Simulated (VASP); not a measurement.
# SnSeS in VASP: notebook, part 2 of 2

VASP 6.6.1. Earlier steps stand in the parts before.

## (5) Single point, PBE+D3(BJ)

This run uses another cell than the first one.

Contents of INCAR:

```
SYSTEM = SnSeS
PREC = Accurate
ENCUT = 400
EDIFF = 1E-6
ISMEAR = 0
SIGMA = 0.02
LREAL = .False.
LASPH = .True.
NELM = 120
ALGO = Normal
ISIF = 2
LWAVE = .False.
LCHARG = .True.
LDIPOL = .True.
IDIPOL = 3
DIPOL = 0.5 0.5 0.501
GGA = PE
IVDW = 12
LELF = .True.
LVHAR = .True.
LVACPOTAV = .True.
NBANDS = 20
GGA_COMPAT = .False.
NELMDL = -8
```

Contents of KPOINTS:

```
Automatic mesh
0
Gamma
  9 9 1
  0 0 0
```

Contents of POSCAR:

```
SnSeS
1.0
    3.9320000000      0.0000000000      0.0000000000
   -1.9660000000      3.4052118877      0.0000000000
    0.0000000000      0.0000000000     32.1457782721
Se Sn S
1 1 1
Direct
    0.0000000000      0.0000000000      0.4488564549
    0.3333333333      0.6666666667      0.5025435675
    0.6666666667      0.3333333333      0.5510160596
```

Launch:

```bash
$ cat potpaw_PBE.64/Se/POTCAR potpaw_PBE.64/Sn_d/POTCAR potpaw_PBE.64/S/POTCAR > POTCAR
$ mpirun -np 1 vasp_std > vasp.out
```

Run time: 2.5 min. Hardware: 1 thread of Intel Xeon 8481C, shared host; peak memory 0.45 GiB.

Results (log left out):

```yaml
Free_energy: -12.8684 eV
Largest_force: 1.260 eV/Å
Band_gap_on_the_k_mesh: 0.66 eV (least direct gap 1.04 eV)
Dispersion_energy_per_atom: -0.213 eV
Ionisation_potential_of_the_upper_face: 6.42 eV
```

Forces in eV/Å, atoms in the order of the input:
```
Se   0.000  0.000  1.260
Sn   0.000  0.000 -0.074
S    0.000  0.000 -1.186
```

Levels at points of the mesh, in eV from the valence-band top:
| k point | band 10 | band 11 | band 12 | band 13 | band 14 | band 15 | band 16 | band 17 |
| --- | --- | --- | --- | --- | --- | --- | --- | --- |
| (0.00, 0.00, 0.00) | -0.77 | -0.77 | 0.00 | 0.00 | 1.11 | 3.05 | 4.48 | 4.48 |

Caveat: semilocal functionals underestimate gaps, and a narrow one can read as zero; spin-orbit coupling is left out, which moves the levels of the heavy elements.

## (6) Single point, PBE+D3(BJ)

This run uses another cell than the first one.

Contents of INCAR:

```
ALGO = Normal
DIPOL = 0.5 0.5 0.501
EDIFF = 1E-6
ENCUT = 400
GGA = PE
GGA_COMPAT = F
IDIPOL = 3
ISIF = 2
ISMEAR = 0
IVDW = 12
LASPH = T
LCHARG = T
LDIPOL = T
LELF = T
LREAL = F
LVACPOTAV = T
LVHAR = T
LWAVE = F
NBANDS = 20
NELM = 120
NELMDL = -8
PREC = Accurate
SIGMA = 0.02
```

Contents of KPOINTS:

```
k-points
0
Gamma
  9 9 1
```

Contents of POSCAR:

```
SnSeS
1.0
    3.9320000000      0.0000000000      0.0000000000
   -1.9660000000      3.4052118877      0.0000000000
    0.0000000000      0.0000000000     32.1457782721
Se Sn S
1 1 1
Direct
    0.0000000000      0.0000000000      0.4509251558
    0.3333333333      0.6666666667      0.5024379730
    0.6666666667      0.3333333333      0.5489473587
```

Potentials or basis: VASP PAW PBE potentials, release 64 (Se, Sn_d, S).

Launch:

```bash
$ cat potpaw_PBE.64/Se/POTCAR potpaw_PBE.64/Sn_d/POTCAR potpaw_PBE.64/S/POTCAR > POTCAR
$ mpirun -np 1 vasp_std > vasp.out
```

OUTCAR:

```text
EDIFF = 1E-6
   ENCUT = 400
   GGA = PE
   ISIF = 2
   ISMEAR = 0
   IVDW = 12
   LASPH = T
   LREAL = F
   NELM = 120
   NELMDL = -8
   PREC = Accurate
 IVDW          = 12

 ion  position               nearest neighbor table
   1  0.000  0.000  0.451-   2 2.81   2 2.81   2 2.81
   2  0.333  0.667  0.502-   3 2.72   3 2.72   3 2.72   1 2.81   1 2.81   1 2.81
   3  0.667  0.333  0.549-   2 2.72   2 2.72   2 2.72

  LATTYP: Found a hexagonal cell.
 ALAT       =     3.9320000000
 C/A-ratio  =     8.1754268240

[... 460 lines left out ...]

 E8    (eV) :    -0.2946

  FORCE on cell =-STRESS in cart. coord.  units (eV):
  Direction    XX          YY          ZZ          XY          YZ          ZX
  --------------------------------------------------------------------------------------
  -------------------------------------------------------------------------------------
  Total      -3.65977    -3.65977    -2.41776    -0.00000     0.00000     0.00000
  in kB     -13.62330   -13.62330    -8.99998    -0.00000     0.00000     0.00000
  external pressure =      -12.08 kB  Pullay stress =        0.00 kB

 VOLUME and BASIS-vectors are now :
 -----------------------------------------------------------------------------
  energy-cutoff  :      400.00
  volume of cell :      430.41
      direct lattice vectors                 reciprocal lattice vectors
     3.932000000  0.000000000  0.000000000     0.254323499  0.146833741  0.000000000
    -1.966000000  3.405211888  0.000000000     0.000000000  0.293667482  0.000000000
     0.000000000  0.000000000 32.145778272     0.000000000  0.000000000  0.031108284

 POSITION                                       TOTAL-FORCE (eV/Angst)
 -----------------------------------------------------------------------------------
      0.00000      0.00000     14.49534        -0.000000      0.000000      0.778333
     -0.00000      2.27014     16.15126         0.000000     -0.000000     -0.042025
      1.96600      1.13507     17.64634        -0.000000     -0.000000     -0.736308
 -----------------------------------------------------------------------------------
    total drift:                               -0.000000     -0.000000     -0.000363

  FREE ENERGIE OF THE ION-ELECTRON SYSTEM (eV)
  ---------------------------------------------------
  free  energy   TOTEN  =       -13.0008484564 eV

  energy  without entropy=      -13.0008484564  energy(sigma->0) =      -13.00084846

 vacuum level on the upper side and lower side of the slab         1.988         1.642
```

OSZICAR:

```text
N       E                     dE             d eps       ncg     rms          rms(c)
DAV:   1     0.164001567856E+03    0.16400E+03   -0.91336E+03   576   0.778E+02
DAV:   2     0.892680150893E+01   -0.15507E+03   -0.15138E+03   652   0.194E+02
DAV:   3    -0.121549215877E+02   -0.21082E+02   -0.20975E+02   636   0.784E+01
[... 17 lines left out ...]
DAV:  21    -0.123514640256E+02   -0.74083E-05   -0.27922E-07   520   0.169E-03    0.802E-04
DAV:  22    -0.123514669607E+02   -0.29351E-05   -0.52627E-08   520   0.866E-04    0.438E-04
DAV:  23    -0.123514690591E+02   -0.20984E-05   -0.22308E-08   480   0.549E-04    0.315E-04
DAV:  24    -0.123514705258E+02   -0.14667E-05   -0.13129E-08   492   0.386E-04    0.265E-04
DAV:  25    -0.123514712420E+02   -0.71613E-06   -0.89913E-09   472   0.296E-04
   1 F= -.13000848E+02 E0= -.13000848E+02  d E =-.197952E-29
```

It took 2.8 min on 1 thread of Intel Xeon 8481C, shared host; peak memory 0.44 GiB.

What came out:

* Free energy: -13.0008 eV
* Largest force: 0.778 eV/Å
* Band gap on the k mesh: 0.90 eV (least direct gap 1.20 eV)
* Dispersion energy per atom: -0.216 eV
* Ionisation potential of the upper face: 6.57 eV

Forces on the atoms (eV/Å):
```
Se   0.000  0.000  0.778
Sn   0.000  0.000 -0.042
S    0.000  0.000 -0.736
```

Levels at points of the mesh, in eV from the valence-band top:
```csv
k point,band 9,band 10,band 11,band 12,band 13,band 14,band 15,band 16,band 17,band 18
"(0.00, 0.00, 0.00)",-0.79,-0.77,-0.77,0.00,0.00,1.27,3.09,4.59,4.59,5.85
```

Caveat: spin-orbit coupling is left out, which moves the levels of the heavy elements.

## (7) Overview

```csv
cell,gap on the mesh (eV),largest force (eV/Å)
"a = 3.808, b = 3.808, c = 32.146 Å, angles 90.0, 90.0, 120.0°, 3 atoms, atomic positions A",0.62,1.08
"a = 3.870, b = 3.870, c = 32.146 Å, angles 90.0, 90.0, 120.0°, 3 atoms, atomic positions B",0.89,0.65
"a = 3.870, b = 3.870, c = 32.146 Å, angles 90.0, 90.0, 120.0°, 3 atoms, atomic positions C",1.02,0.36
"a = 3.932, b = 3.932, c = 32.146 Å, angles 90.0, 90.0, 120.0°, 3 atoms, atomic positions A",0.66,1.26
"a = 3.932, b = 3.932, c = 32.146 Å, angles 90.0, 90.0, 120.0°, 3 atoms, atomic positions B",0.90,0.78
```

Alike in all rows: task single point; level PBE+D3(BJ); potentials or basis VASP PAW PBE potentials, release 64 (Se, Sn_d, S); no spin polarisation; k mesh 9 × 9 × 1; cutoff (eV) 400; smearing gaussian 0.02 eV.

Caveats: spin-orbit coupling is left out, which moves the levels of the heavy elements; semilocal functionals underestimate gaps, and a narrow one can read as zero (at least some runs).

Total energies depend on the potentials used, so only differences within one code and one set of settings carry meaning.
